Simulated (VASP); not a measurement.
# TePd (P6_3/mmc) in VASP: relaxation of shape and atoms at fixed volume with PBEsol

Aim: the relaxation of shape and atoms at fixed volume of TePd with PBEsol.

All numbers are computed with VASP 6.6.1; they aren't measurements. Logs are shortened: lines on timing, memory, paths and dates and some standing lists are left out, and cuts for length are marked.

### 1 The cell of the first run

Symmetry: P6_3/mmc, No. 194, hexagonal system. The conventional cell has a = 4.288 Å, b = 4.288 Å, c = 5.809 Å, α = 90.00°, β = 90.00°, γ = 120.00°. Within 3.9 Å of Te (site symmetry -6m2) lie 6 Pd at 2.87 Å and 6 Te at 3.82 Å. Within 3.8 Å of Pd (site symmetry -3m) lie 6 Te at 2.87 Å and 2 Pd at 2.90 Å.

### 2 Relaxation of shape and atoms at fixed volume, PBEsol (23.12 Å³/atom)

File INCAR:

```
SYSTEM = TePd
ALGO = Normal
EDIFF = 1E-6
EDIFFG = -0.01
ENCUT = 600
GGA = PS
IBRION = 2
ISIF = 4
ISMEAR = 0
LASPH = .True.
LCHARG = .False.
LREAL = .False.
LWAVE = .False.
NELM = 80
NSW = 50
PREC = Accurate
SIGMA = 0.1
```

File KPOINTS:

```
k-points
0
Gamma
  12 12 8
  0 0 0
```

File POSCAR:

```
TePd
1.0
    4.2875982054      0.0000000000      0.0000000000
   -2.1437991027      3.7131689671      0.0000000000
    0.0000000000      0.0000000000      5.8089153683
Te Pd
2 2
Direct
    0.3333333333      0.6666666667      0.2500000000
    0.6666666667      0.3333333333      0.7500000000
    0.0000000000      0.0000000000      0.0000000000
    0.0000000000      0.0000000000      0.5000000000
```

Potentials or basis: VASP PAW PBE potentials, release 64 (Te, Pd).

Started as:

```bash
> cat potpaw_PBE.64/Te/POTCAR potpaw_PBE.64/Pd/POTCAR > POTCAR
> mpirun -np 1 vasp_std > vasp.out
```

OUTCAR:

```text
SYSTEM = TePd
   EDIFF = 1E-6
   EDIFFG = -0.01
   ENCUT = 600
   GGA = PS
   IBRION = 2
   ISIF = 4
   ISMEAR = 0
   LASPH = .True.
   LREAL = .False.
   NELM = 80
   NSW = 50
   PREC = Accurate

 ion  position               nearest neighbor table
   1  0.333  0.667  0.250-   3 2.87   4 2.87   3 2.87   4 2.87   3 2.87   4 2.87
   2  0.667  0.333  0.750-   3 2.87   4 2.87   3 2.87   4 2.87   3 2.87   4 2.87
   3  0.000  0.000  0.000-   1 2.87   2 2.87   2 2.87   1 2.87   2 2.87   1 2.87   4 2.90   4 2.90

   4  0.000  0.000  0.500-   1 2.87   2 2.87   2 2.87   1 2.87   2 2.87   1 2.87   3 2.90   3 2.90

  LATTYP: Found a hexagonal cell.
 ALAT       =     4.2875982054
 C/A-ratio  =     1.3548180333

  Lattice vectors:

 A1 = (   4.2875982054,   0.0000000000,   0.0000000000)
 A2 = (  -2.1437991027,   3.7131689671,   0.0000000000)
 A3 = (   0.0000000000,   0.0000000000,   5.8089153683)

Analysis of symmetry for initial positions (statically):
=====================================================================
 Subroutine PRICEL returns:
 Original cell was already a primitive cell.

 Routine SETGRP: Setting up the symmetry group for a
 hexagonal supercell.

 Subroutine GETGRP returns: Found 24 space group operations
 (whereof 12 operations were pure point group operations)
 out of a pool of 24 trial point group operations.

The static configuration has the point symmetry D_3d.
 The point group associated with its full space group is D_6h.

Analysis of symmetry for dynamics (positions and initial velocities):
=====================================================================
 Subroutine PRICEL returns:
 Original cell was already a primitive cell.

 Routine SETGRP: Setting up the symmetry group for a
 hexagonal supercell.

 Subroutine GETGRP returns: Found 24 space group operations
 (whereof 12 operations were pure point group operations)
 out of a pool of 24 trial point group operations.

The dynamic configuration has the point symmetry D_3d.
 The point group associated with its full space group is D_6h.

 Subroutine INISYM returns: Found 24 space group operations
 (whereof 12 operations are pure point group operations),
 and found     1 'primitive' translations

----------------------------------------------------------------------------------------

                                     Primitive cell

  volume of cell :      92.4813

  direct lattice vectors                    reciprocal lattice vectors
     4.287598205  0.000000000  0.000000000     0.233230809  0.134655871  0.000000000
    -2.143799103  3.713168967  0.000000000     0.000000000  0.269311741  0.000000000
     0.000000000  0.000000000  5.808915368     0.000000000  0.000000000  0.172149177

  length of vectors
     4.287598205  4.287598205  5.808915368     0.269311741  0.269311741  0.172149177

  position of ions in fractional coordinates (direct lattice)
     0.333333333  0.666666667  0.250000000
     0.666666667  0.333333333  0.750000000
     0.000000000  0.000000000  0.000000000
     0.000000000  0.000000000  0.500000000

  ion indices of the primitive-cell ions
   primitive index   ion index
                 1           1
                 2           2
                 3           3
                 4           4

----------------------------------------------------------------------------------------

 KPOINTS: k-points

Automatic generation of k-mesh.
 Grid dimensions read from file:
 generate k-points for:   12   12    8

 Generating k-lattice:

  Cartesian coordinates                     Fractional coordinates (reciprocal lattice)
     0.019435901  0.011221323  0.000000000     0.083333333  0.000000000  0.000000000
     0.000000000  0.022442645  0.000000000     0.000000000  0.083333333  0.000000000
     0.000000000  0.000000000  0.021518647     0.000000000  0.000000000  0.125000000

  Length of vectors
     0.022442645  0.022442645  0.021518647

  Shift w.r.t. Gamma in fractional coordinates (k-lattice)
     0.000000000  0.000000000  0.000000000

 Subroutine IBZKPT returns following result:
 ===========================================

 Found     95 irreducible k-points:

 Following reciprocal coordinates:
            Coordinates               Weight
  0.000000  0.000000  0.000000      1.000000
  0.083333  0.000000  0.000000      6.000000
  0.166667  0.000000  0.000000      6.000000
  0.250000  0.000000  0.000000      6.000000
  0.333333  0.000000  0.000000      6.000000
  0.416667 -0.000000  0.000000      6.000000
[... 16 lines left out ...]
  0.250000  0.000000  0.125000     12.000000
  0.333333  0.000000  0.125000     12.000000
 [... further k-points ...]
   k-points           NKPTS =     95   k-points in BZ     NKDIM =     95   number of bands    NBANDS=     20
   number of dos      NEDOS =    301   number of ions     NIONS =      4
   total plane-waves  NPLWV =  62208
   dimension x,y,z NGX =    36 NGY =   36 NGZ =   48
   dimension x,y,z NGXF=    72 NGYF=   72 NGZF=   96
   ions per type =               2   2
   NGX,Y,Z   is equivalent  to a cutoff of  13.96, 13.96, 13.74 a.u.
   NGXF,Y,Z  is equivalent  to a cutoff of  27.92, 27.92, 27.47 a.u.
 SYSTEM =  TePd
   PREC   = accura    normal or accurate (medium, high low for compatibility)
   ISTART =      0    job   : 0-new  1-cont  2-samecut
   ICHARG =      2    charge: 1-file 2-atom 10-const
   ISPIN  =      1    spin polarized calculation?
   LNONCOLLINEAR =      F non collinear calculations
   LSORBIT =      F    spin-orbit coupling
   LASPH  =      T    aspherical Exc in radial PAW
   ENCUT  =  600.0 eV  44.10 Ry    6.64 a.u.   8.56  8.56 11.60*2*pi/ulx,y,z
   NELM   =     80;   NELMIN=  2; NELMDL= -5     # of ELM steps
   EDIFF  = 0.1E-05   stopping-criterion for ELM
   LREAL  =      F    real-space projection
   EDIFFG = -.1E-01   stopping-criterion for IOM
   NSW    =     50    number of steps for IOM
   IBRION =      2    ionic relax: 0-MD 1-quasi-New 2-CG
   NFREE  =      1    steps in history (QN), initial steepest desc. (CG)
   ISIF   =      4    stress and relaxation
   ISYM   =      2    0-nonsym 1-usesym 2-fastsym
   POTIM  = 0.5000    time-step for ionic-motion
   TEBEG  =    0.0;   TEEND  =   0.0 temperature during run
   PSTRESS=    0.0 pullay stress
   NELECT =      32.0000    total number of electrons
   NUPDOWN=      -1.0000    fix difference up-down
   EMIN   =  10.00;   EMAX   =-10.00  energy-range for DOS
   EFERMI =   0.00;   METHOD = LEGACY
   ISMEAR =     0;   SIGMA  =   0.10  broadening in eV -4-tet -1-fermi 0-gaus
   EFERMI_NEDOS =   21; number of points for ismear=-14 and -15
   IALGO  =     38    algorithm
   IMIX   =      4    mixing-type and parameters
     AMIX     =   0.40;   BMIX     =  1.00
     AMIX_MAG =   1.60;   BMIX_MAG =  1.00
  volume/ion in A,a.u.               =      23.12       156.02
  Fermi-wavevector in a.u.,A,eV,Ry     =   1.149318  2.171896 17.972369  1.320932
  Thomas-Fermi vector in A             =   2.285988
   LORBIT       =      0    0 simple, 1 ext, 2 COOP (PROOUT), +10 PAW based schemes
   GGA     = PS    functional components
   LHFCALC =     F    Hartree Fock is set to
   AEXX    =    0.0000 exact exchange contribution
   IVDW    =     0    specifies the selected vdW correction
   LEPSILON=     F    determine dielectric tensor
   LRPA    =     F    only Hartree local field effects (RPA)
 conjugate gradient relaxation of ions
 non-spin polarized calculation
 Gauss-broadening in eV      SIGMA  =   0.10
  energy-cutoff  :      600.00
  volume of cell :       92.48
 maximum number of plane-waves:      3131
 NGX is ok and might be reduce to    36
   NGX = 17   NGY = 17   NGZ = 23

 number of electron      31.9999995 magnetization

 Free energy of the ion-electron system (eV)
  ---------------------------------------------------
  ext. energy  EPLUGINS =         0.00000000
  ---------------------------------------------------
  free energy    TOTEN  =       -20.26405060 eV

  energy without entropy =      -20.25094832  energy(sigma->0) =      -20.25749946

 E-fermi :   7.7059     XC(G=0): -10.8404

 val. band max:        7.7041783663   @ k =   0.3333   0.3333   0.1250
 cond. band min:       7.7061916950   @ k =   0.1667   0.0000   0.3750
 fundamental gap:      0.0020133287
 Fermi energy:         7.7058998319

 k-point     1 :       0.0000    0.0000    0.0000
  band No.  band energies     occupation
      1      -5.1180      2.00000
      2      -3.1170      2.00000
      3       1.8803      2.00000
      4       2.8776      2.00000
      5       2.8776      2.00000
      6       3.8003      2.00000
[... 12 lines left out ...]
     19      10.1577      0.00000
     20      10.3738      0.00000

 k-point     2 :       0.0833    0.0000    0.0000
  band No.  band energies     occupation
      1      -5.0635      2.00000
      2      -3.1338      2.00000
      3       1.9599      2.00000
      4       2.8990      2.00000
      5       2.9307      2.00000
      6       3.7772      2.00000
[... 12 lines left out ...]
     19      10.6523      0.00000
     20      10.8657      0.00000

 k-point     3 :       0.1667    0.0000    0.0000
  band No.  band energies     occupation
      1      -4.9055      2.00000
      2      -3.1829      2.00000
      3       2.1936      2.00000
      4       2.9562      2.00000
      5       3.0804      2.00000
      6       3.6414      2.00000
[... 12 lines left out ...]
     19      11.2512      0.00000
     20      11.7872      0.00000

 k-point     4 :       0.2500    0.0000    0.0000
  band No.  band energies     occupation
      1      -4.6606      2.00000
      2      -3.2614      2.00000
      3       2.5622      2.00000
      4       3.0275      2.00000
      5       3.0801      2.00000
      6       3.3898      2.00000
[... 429 lines left out ...]
 k-point    23 :       0.2500    0.0000    0.1250
  band No.  band energies     occupation
      1      -4.6171      2.00000
      2      -3.3282      2.00000
      3       2.4721      2.00000
      4       3.0701      2.00000
      5       3.1386      2.00000
      6       3.5596      2.00000
[... 12 lines left out ...]
     19      11.4661      0.00000
     20      11.8019      0.00000

 k-point    24 :       0.3333    0.0000    0.1250
  band No.  band energies     occupation
      1      -4.3256      2.00000
      2      -3.4099      2.00000
      3       2.4066      2.00000
      4       2.8656      2.00000
      5       3.1208      2.00000
      6       3.8944      2.00000
[... 12 lines left out ...]
     19      11.2071      0.00000
     20      11.6456      0.00000

 [... further k-points ...]
[... 5 lines left out ...]
  --------------------------------------------------------------------------------------
  -------------------------------------------------------------------------------------
  Total       -5.0475535     -5.0475535     -5.0088585      0.0000000     -0.0000000      0.0000000
  in kB      -87.4455413    -87.4455413    -86.7751769      0.0000000     -0.0000000      0.0000000
  external PRESSURE =     -87.2220865 kB  Pullay stress =       0.0000000 kB

 VOLUME and BASIS-vectors are now :
 -----------------------------------------------------------------------------
  energy-cutoff  :      600.00
  volume of cell :       92.48
      direct lattice vectors                 reciprocal lattice vectors
     4.287598205  0.000000000  0.000000000     0.233230809  0.134655871  0.000000000
    -2.143799103  3.713168967  0.000000000     0.000000000  0.269311741  0.000000000
     0.000000000  0.000000000  5.808915368     0.000000000  0.000000000  0.172149177

 POSITION                                       TOTAL-FORCE (eV/Angst)
 -----------------------------------------------------------------------------------
     -0.00000      2.47545      1.45223        -0.000000      0.000000      0.000000
      2.14380      1.23772      4.35669         0.000000     -0.000000      0.000000
      0.00000      0.00000      0.00000        -0.000000      0.000000      0.000000
      0.00000      0.00000      2.90446        -0.000000      0.000000      0.000000
 -----------------------------------------------------------------------------------
    total drift:                               -0.000000      0.000000      0.000000

  FREE ENERGIE OF THE ION-ELECTRON SYSTEM (eV)
  ---------------------------------------------------
  free  energy   TOTEN  =       -20.2640505953 eV

  energy  without entropy=      -20.2509483164  energy(sigma->0) =      -20.25749946

 reached required accuracy - stopping structural energy minimisation
```

Run time: 1.9 min. Hardware: 1 thread of AMD EPYC 9R45 (Zen 5), shared host; peak memory 0.35 GiB.

Results:

```
Free energy             : -20.2641 eV
Pressure after relaxing : -8.7 GPa
Band gap on the k mesh  : zero (bands 16 and 17 overlap by 1.22 eV)
```

Final structure:
```
CELL_PARAMETERS angstrom
4.28760 0.00000 0.00000
-2.14380 3.71317 0.00000
0.00000 0.00000 5.80892
ATOMIC_POSITIONS crystal
Te 0.33333 0.66667 0.25000
Te 0.66667 0.33333 0.75000
Pd 0.00000 0.00000 0.00000
Pd 0.00000 0.00000 0.50000
```

Caveat: the PAW data sets were made with another functional, which shifts forces and pressure a little; spin-orbit coupling is left out, which moves the levels of the heavy elements.
